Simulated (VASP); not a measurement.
# Rb2TiSi3O9 (P6_3/m) in VASP: electric field gradients with r2SCAN

Aim: the electric field gradients of Rb2TiSi3O9 with r2SCAN.

All numbers are computed with VASP 6.6.1; they aren't measurements. Logs are shortened: lines on timing, memory, paths and dates and some standing lists are left out, and cuts for length are marked.

### 1 The cell of the first run

The structure is hexagonal, space group P6_3/m (No. 176). The conventional cell has a = 7.002 Å, b = 7.002 Å, c = 10.104 Å, α = 90.00°, β = 90.00°, γ = 120.00°. Within 4.5 Å of Rb (site symmetry 3) lie 18 O at 3.01 to 4.44 Å and 9 Si at 3.60 to 4.31 Å and 4 Rb at 3.84 to 4.22 Å and 3 Ti at 4.09 Å. Ti (site symmetry -3) has 6 O at 1.98 Å within 2.6 Å. Within 2.2 Å of Si (site symmetry m) lie 4 O at 1.62 to 1.68 Å. O (site symmetry 1) has 1 Si at 1.62 Å and 1 Ti at 1.98 Å within 2.2 Å. O (site symmetry m) has 2 Si at 1.66 to 1.68 Å within 2.2 Å.

### 2 Electric field gradients, r2SCAN

POSCAR reads:

```
Rb2TiSi3O9
1.0
    7.0022481508      0.0000000000      0.0000000000
   -3.5011240754      6.0641247822      0.0000000000
    0.0000000000      0.0000000000     10.1043440000
Rb Ti Si O
4 2 6 18
Direct
    0.6666666667      0.3333333333      0.9399950000
    0.3333333333      0.6666666667      0.4399950000
    0.3333333333      0.6666666667      0.0600050000
    0.6666666667      0.3333333333      0.5600050000
    0.0000000000      0.0000000000      0.0000000000
    0.0000000000      0.0000000000      0.5000000000
    0.7616350000      0.1405370000      0.2500000000
    0.6210980000      0.7616350000      0.7500000000
    0.1405370000      0.3789020000      0.7500000000
    0.8594630000      0.6210980000      0.2500000000
    0.3789020000      0.2383650000      0.2500000000
    0.2383650000      0.8594630000      0.7500000000
    0.2076470000      0.9601330000      0.8870320000
    0.2475140000      0.2076470000      0.3870320000
    0.9601330000      0.7524860000      0.3870320000
    0.0398670000      0.2475140000      0.8870320000
    0.7524860000      0.7923530000      0.8870320000
    0.7923530000      0.0398670000      0.3870320000
    0.7923530000      0.0398670000      0.1129680000
    0.7524860000      0.7923530000      0.6129680000
    0.0398670000      0.2475140000      0.6129680000
    0.9601330000      0.7524860000      0.1129680000
    0.2475140000      0.2076470000      0.1129680000
    0.2076470000      0.9601330000      0.6129680000
    0.0844520000      0.5856240000      0.7500000000
    0.4988280000      0.0844520000      0.2500000000
    0.5856240000      0.5011720000      0.2500000000
    0.4143760000      0.4988280000      0.7500000000
    0.5011720000      0.9155480000      0.7500000000
    0.9155480000      0.4143760000      0.2500000000
```

INCAR.step1 reads:

```
SYSTEM = Rb2TiSi3O9
  ALGO = Normal
  EDIFF = 1E-4
  ENCUT = 520
  GGA = PE
  ISMEAR = -1
  LASPH = .True.
  LCHARG = .False.
  LREAL = Auto
  LUSENCCL = .False.
  LWAVE = .True.
  NBANDS = 117
  NELM = 100
  PREC = Accurate
  SIGMA = 0.02
```

INCAR.step2 reads:

```
SYSTEM = Rb2TiSi3O9
  ALGO = Normal
  EDIFF = 1E-8
  ENCUT = 520
  ISIF = 2
  ISMEAR = -1
  ISTART = 1
  LASPH = .True.
  LCHARG = .False.
  LEFG = .True.
  LMIXTAU = .True.
  LREAL = Auto
  LUSENCCL = .False.
  LWAVE = .False.
  METAGGA = R2SCAN
  NBANDS = 117
  NELM = 100
  PREC = Accurate
  SIGMA = 0.02
```

KPOINTS reads:

```
k-points
0
Gamma
  4 4 3
  0 0 0
```

Potentials or basis: VASP PAW PBE potentials, release 64 (Rb_sv, Ti_sv, Si, O).

Launch:

```bash
cat potpaw_PBE.64/Rb_sv/POTCAR potpaw_PBE.64/Ti_sv/POTCAR potpaw_PBE.64/Si/POTCAR potpaw_PBE.64/O/POTCAR > POTCAR
cp INCAR.step1 INCAR
mpirun -np 1 vasp_std > vasp.out
cp INCAR.step2 INCAR
mpirun -np 1 vasp_std > vasp.out
```

OUTCAR:

```text
SYSTEM = Rb2TiSi3O9
   EDIFF = 1E-8
   ENCUT = 520
   ISIF = 2
   ISMEAR = -1
   ISTART = 1
   LASPH = .True.
   LREAL = Auto
   METAGGA = R2SCAN
   NELM = 100
   PREC = Accurate

 ion  position               nearest neighbor table
   1  0.667  0.333  0.940-  16 3.01  13 3.01  17 3.01  19 3.14  22 3.14  23 3.14  29 3.19  25 3.19
                            28 3.19  30 3.49  26 3.49  27 3.49   7 3.60  10 3.60  11 3.60   9 3.71
   2  0.333  0.667  0.440-  15 3.01  18 3.01  14 3.01  24 3.14  21 3.14  20 3.14  26 3.19  30 3.19
                            27 3.19  25 3.49  29 3.49  28 3.49  12 3.60   9 3.60   8 3.60  10 3.71
   3  0.333  0.667  0.060-  22 3.01  19 3.01  23 3.01  13 3.14  16 3.14  17 3.14  26 3.19  30 3.19
                            27 3.19  25 3.49  29 3.49  28 3.49  12 3.60   9 3.60   8 3.60  10 3.71
   4  0.667  0.333  0.560-  21 3.01  24 3.01  20 3.01  18 3.14  15 3.14  14 3.14  29 3.19  25 3.19
                            28 3.19  30 3.49  26 3.49  27 3.49   7 3.60  10 3.60  11 3.60   9 3.71
   5  0.000  0.000  0.000-  13 1.98  19 1.98  17 1.98  23 1.98  22 1.98  16 1.98   1 4.09   3 4.09
                             1 4.09   3 4.09   1 4.09   3 4.09
   6  0.000  0.000  0.500-  18 1.98  24 1.98  20 1.98  14 1.98  21 1.98  15 1.98   2 4.09   4 4.09
                             4 4.09   2 4.09   4 4.09   2 4.09
   7  0.762  0.141  0.250-  18 1.62  19 1.62  30 1.66  26 1.68  11 3.08  10 3.08   1 3.60   4 3.60
                             3 3.71   2 3.71   2 4.31   3 4.31
   8  0.621  0.762  0.750-  17 1.62  20 1.62  29 1.66  28 1.68  12 3.08   9 3.08   2 3.60   3 3.60
                             1 3.71   4 3.71   1 4.31   4 4.31
   9  0.141  0.379  0.750-  16 1.62  21 1.62  28 1.66  25 1.68   8 3.08  12 3.08   2 3.60   3 3.60
[... 11 lines left out ...]
  17  0.752  0.792  0.887-   8 1.62   5 1.98   1 3.01   3 3.14
  18  0.792  0.040  0.387-   7 1.62   6 1.98   2 3.01   4 3.14
  19  0.792  0.040  0.113-   7 1.62   5 1.98   3 3.01   1 3.14
  20  0.752  0.792  0.613-   8 1.62   6 1.98   4 3.01   2 3.14
  21  0.040  0.248  0.613-   9 1.62   6 1.98   4 3.01   2 3.14
  22  0.960  0.752  0.113-  10 1.62   5 1.98   3 3.01   1 3.14
  23  0.248  0.208  0.113-  11 1.62   5 1.98   3 3.01   1 3.14
  24  0.208  0.960  0.613-  12 1.62   6 1.98   4 3.01   2 3.14
  25  0.084  0.586  0.750-  12 1.66   9 1.68   1 3.19   4 3.19   3 3.49   2 3.49
  26  0.499  0.084  0.250-  11 1.66   7 1.68   2 3.19   3 3.19   1 3.49   4 3.49
  27  0.586  0.501  0.250-  10 1.66  11 1.68   2 3.19   3 3.19   1 3.49   4 3.49
  28  0.414  0.499  0.750-   9 1.66   8 1.68   1 3.19   4 3.19   3 3.49   2 3.49
  29  0.501  0.916  0.750-   8 1.66  12 1.68   1 3.19   4 3.19   3 3.49   2 3.49
  30  0.916  0.414  0.250-   7 1.66  10 1.68   2 3.19   3 3.19   1 3.49   4 3.49

  LATTYP: Found a hexagonal cell.
 ALAT       =     7.0022481508
 C/A-ratio  =     1.4430142695

  Lattice vectors:

 A1 = (   7.0022481508,   0.0000000000,   0.0000000000)
 A2 = (  -3.5011240754,   6.0641247822,   0.0000000000)
 A3 = (   0.0000000000,   0.0000000000,  10.1043440000)

Analysis of symmetry for initial positions (statically):
=====================================================================
 Subroutine PRICEL returns:
 Original cell was already a primitive cell.

 Routine SETGRP: Setting up the symmetry group for a
 hexagonal supercell.

 Subroutine GETGRP returns: Found 12 space group operations
 (whereof  6 operations were pure point group operations)
 out of a pool of 24 trial point group operations.

The static configuration has the point symmetry S_6 .
 The point group associated with its full space group is C_6h.

Analysis of symmetry for dynamics (positions and initial velocities):
=====================================================================
 Subroutine PRICEL returns:
 Original cell was already a primitive cell.

 Routine SETGRP: Setting up the symmetry group for a
 hexagonal supercell.

 Subroutine GETGRP returns: Found 12 space group operations
 (whereof  6 operations were pure point group operations)
 out of a pool of 24 trial point group operations.

The dynamic configuration has the point symmetry S_6 .
 The point group associated with its full space group is C_6h.

 Subroutine INISYM returns: Found 12 space group operations
 (whereof  6 operations are pure point group operations),
 and found     1 'primitive' translations

[... 148 lines left out ...]
   ISMEAR =    -1;   SIGMA  =   0.02  broadening in eV -4-tet -1-fermi 0-gaus
   EFERMI_NEDOS =   21; number of points for ismear=-14 and -15
   IALGO  =     38    algorithm
   IMIX   =      4    mixing-type and parameters
     AMIX     =   0.40;   BMIX     =  1.00
     AMIX_MAG =   1.60;   BMIX_MAG =  1.00
  volume/ion in A,a.u.               =      14.30        96.51
  Fermi-wavevector in a.u.,A,eV,Ry     =   1.252191  2.366298 21.333702  1.567983
  Thomas-Fermi vector in A             =   2.386103
   LORBIT       =      0    0 simple, 1 ext, 2 COOP (PROOUT), +10 PAW based schemes
   METAGGA = R2SCAN    functional components
   LHFCALC =     F    Hartree Fock is set to
   AEXX    =    0.0000 exact exchange contribution
   IVDW    =     0    specifies the selected vdW correction
   LEPSILON=     F    determine dielectric tensor
   LRPA    =     F    only Hartree local field effects (RPA)
 non-spin polarized calculation
  energy-cutoff  :      520.00
  volume of cell :      429.06
 maximum number of plane-waves:     11571
 NGX is ok and might be reduce to    54
   NGX = 27   NGY = 27   NGZ = 37

 number of electron     192.0000028 magnetization

 Free energy of the ion-electron system (eV)
  ---------------------------------------------------
  ext. energy  EPLUGINS =         0.00000000
  ---------------------------------------------------
  free energy    TOTEN  =      -330.97738148 eV

  energy without entropy =     -330.97738148  energy(sigma->0) =     -330.97738148

 E-fermi :   1.7049     XC(G=0): -10.0038

 val. band max:        1.1479408060   @ k =   0.5000   0.0000   0.0000
 cond. band min:       4.7735598891   @ k =   0.5000   0.0000   0.0000
 fundamental gap:      3.6256190831
 Fermi energy:         1.7048903434

 k-point     1 :       0.0000    0.0000    0.0000
  band No.  band energies     occupation
      1     -57.6282      2.00000
      2     -57.6282      2.00000
      3     -32.7861      2.00000
      4     -32.7860      2.00000
      5     -32.7858      2.00000
      6     -32.7858      2.00000
[... 877 lines left out ...]
    107       8.2139      0.00000
    108       8.7499      0.00000
 [bands above 108 left out]

------------------------ aborting loop because EDIFF is reached ----------------------------------------

  FORCE on cell =-STRESS in cart. coord.  units (eV):
  Direction    XX          YY          ZZ          XY          YZ          ZX
  --------------------------------------------------------------------------------------
  -------------------------------------------------------------------------------------
  Total      -11.2244875    -11.2244875    -12.6193836      0.0000730     -0.0000000      0.0000000
  in kB      -41.9144094    -41.9144094    -47.1232215      0.0002725     -0.0000000      0.0000000
  external PRESSURE =     -43.6506801 kB  Pullay stress =       0.0000000 kB

 VOLUME and BASIS-vectors are now :
 -----------------------------------------------------------------------------
  energy-cutoff  :      520.00
  volume of cell :      429.06
      direct lattice vectors                 reciprocal lattice vectors
     7.002248151  0.000000000  0.000000000     0.142811277  0.082452129 -0.000000000
    -3.501124075  6.064124782  0.000000000     0.000000000  0.164904258  0.000000000
     0.000000000  0.000000000 10.104344000     0.000000000 -0.000000000  0.098967335

 POSITION                                       TOTAL-FORCE (eV/Angst)
 -----------------------------------------------------------------------------------
      3.50112      2.02137      9.49803        -0.000000     -0.000000      0.012743
     -0.00000      4.04275      4.44586        -0.000000     -0.000000      0.012743
     -0.00000      4.04275      0.60631        -0.000000     -0.000000     -0.012743
      3.50112      2.02137      5.65848        -0.000000     -0.000000     -0.012743
      0.00000      0.00000      0.00000        -0.000000     -0.000000     -0.000000
      0.00000      0.00000      5.05217        -0.000000     -0.000000     -0.000000
[... 22 lines left out ...]
      0.30388      5.55200      7.57826        -0.049120     -0.350848     -0.000000
      4.96011      2.51283      2.52609        -0.328404     -0.132885     -0.000000
 -----------------------------------------------------------------------------------
    total drift:                               -0.000000      0.000000      0.000000

  FREE ENERGIE OF THE ION-ELECTRON SYSTEM (eV)
  ---------------------------------------------------
  free  energy   TOTEN  =      -330.9773814826 eV

  energy  without entropy=     -330.9773814826  energy(sigma->0) =     -330.97738148

 Electric field gradients (V/A^2)
---------------------------------------------------------------------
 ion       V_xx      V_yy      V_zz      V_xy      V_xz      V_yz
---------------------------------------------------------------------
   1     -25.202   -25.202    50.404    -0.000    -0.000     0.000
   2     -25.202   -25.202    50.404    -0.000     0.000    -0.000
   3     -25.202   -25.202    50.404    -0.000    -0.000     0.000
   4     -25.202   -25.202    50.404    -0.000     0.000    -0.000
   5       5.887     5.888   -11.775     0.000     0.000     0.000
   6       5.887     5.888   -11.775     0.000    -0.000    -0.000
[... 22 lines left out ...]
  29      74.407   -19.506   -54.901   -19.315    -0.000     0.000
  30     -12.756    67.657   -54.900   -31.008    -0.000     0.000
---------------------------------------------------------------------

 Electric field gradients after diagonalization (V/A^2)
 (convention: |V_zz| > |V_xx| > |V_yy|)
----------------------------------------------------------------------
 ion       V_xx      V_yy      V_zz     asymmetry (V_yy - V_xx)/ V_zz
----------------------------------------------------------------------
   1     -25.202   -25.202    50.404       0.000
   2     -25.202   -25.202    50.404       0.000
   3     -25.202   -25.202    50.404       0.000
   4     -25.202   -25.202    50.404       0.000
   5       5.888     5.887   -11.775       0.000
   6       5.888     5.887   -11.775       0.000
[... 22 lines left out ...]
  29     -54.901   -23.324    78.225       0.404
  30     -54.900   -23.324    78.225       0.404
----------------------------------------------------------------------

           NMR quadrupolar parameters

 Cq : quadrupolar parameter    Cq=e*Q*V_zz/h
 eta: asymmetry parameters     (V_yy - V_xx)/ V_zz
 Q  : nuclear electric quadrupole moment in mb (millibarn)
----------------------------------------------------------------------
 ion       Cq(MHz)       eta       Q (mb)
----------------------------------------------------------------------
   1       0.122       0.000       1.000
   2       0.122       0.000       1.000
   3       0.122       0.000       1.000
   4       0.122       0.000       1.000
   5      -0.028       0.000       1.000
   6      -0.028       0.000       1.000
[... 22 lines left out ...]
  29       0.189       0.404       1.000
  30       0.189       0.404       1.000
----------------------------------------------------------------------
```

Run time: 5.6 min. Hardware: 1 × NVIDIA H100 80GB with 1 thread of AMD EPYC 7R13 (Zen 3), shared host; peak memory 1.6 GiB.

What came out:

| Item | Value |
| --- | --- |
| Free energy | -330.9774 eV |
| Pressure | -4.4 GPa |
| Largest force | 0.354 eV/Å |
| Band gap on the k mesh | 3.63 eV |
| Largest electric field gradient by atom | Rb +50.4; Ti -11.8; Si +35.4; O +57.7, +78.2 (each value once) V/Å² |

Forces on the atoms (eV/Å):
```
Rb   0.000  0.000  0.013
Rb   0.000  0.000  0.013
Rb   0.000  0.000 -0.013
Rb   0.000  0.000 -0.013
Ti   0.000  0.000  0.000
Ti   0.000  0.000  0.000
Si   0.026 -0.054  0.000
Si   0.059 -0.005  0.000
Si  -0.034 -0.049  0.000
Si   0.034  0.049  0.000
Si  -0.059  0.005  0.000
Si  -0.026  0.054  0.000
O    0.013 -0.144 -0.278
O    0.132 -0.061 -0.278
O   -0.119 -0.084 -0.278
O    0.119  0.084 -0.278
O   -0.132  0.061 -0.278
O   -0.013  0.144 -0.278
O   -0.013  0.144  0.278
O   -0.132  0.061  0.278
O    0.119  0.084  0.278
O   -0.119 -0.084  0.278
O    0.132 -0.061  0.278
O    0.013 -0.144  0.278
O    0.328  0.133  0.000
O    0.049  0.351  0.000
O    0.279 -0.218  0.000
O   -0.279  0.218  0.000
O   -0.049 -0.351  0.000
O   -0.328 -0.133  0.000
```

Levels at points of the mesh, in eV from the valence-band top:
| k point | band 94 | band 95 | band 96 | band 97 | band 98 | band 99 |
| --- | --- | --- | --- | --- | --- | --- |
| (0.00, 0.00, 0.00) | -0.34 | -0.34 | -0.30 | 3.65 | 3.65 | 3.65 |
| (0.50, 0.00, 0.00) | -0.19 | -0.05 | 0.00 | 3.63 | 3.67 | 3.69 |

Electric field gradients, principal values (V/Å²):
```csv
atom,least,middle,greatest (by size)
1 Rb,-25.202,-25.202,50.404
2 Rb,-25.202,-25.202,50.404
3 Rb,-25.202,-25.202,50.404
4 Rb,-25.202,-25.202,50.404
5 Ti,5.887,5.888,-11.775
6 Ti,5.887,5.888,-11.775
7 Si,-1.705,-33.671,35.376
8 Si,-1.705,-33.671,35.376
9 Si,-1.705,-33.671,35.376
10 Si,-1.705,-33.671,35.376
11 Si,-1.705,-33.671,35.376
12 Si,-1.705,-33.671,35.376
13 O,-26.303,-31.399,57.702
14 O,-26.304,-31.397,57.702
15 O,-26.303,-31.399,57.701
16 O,-26.303,-31.399,57.701
17 O,-26.304,-31.397,57.702
18 O,-26.303,-31.399,57.702
19 O,-26.303,-31.399,57.702
20 O,-26.304,-31.397,57.702
21 O,-26.303,-31.399,57.701
22 O,-26.303,-31.399,57.701
23 O,-26.304,-31.397,57.702
24 O,-26.303,-31.399,57.702
25 O,-23.324,-54.900,78.225
26 O,-23.324,-54.901,78.225
27 O,-23.325,-54.901,78.225
28 O,-23.325,-54.901,78.225
29 O,-23.324,-54.901,78.225
30 O,-23.324,-54.900,78.225
```

Caveat: the cell stands under tension; without QUAD_EFG the Cq values of the log hold for a quadrupole moment of 1 mb, not for the nuclei; the PAW data sets were made with another functional, which shifts forces and pressure a little.
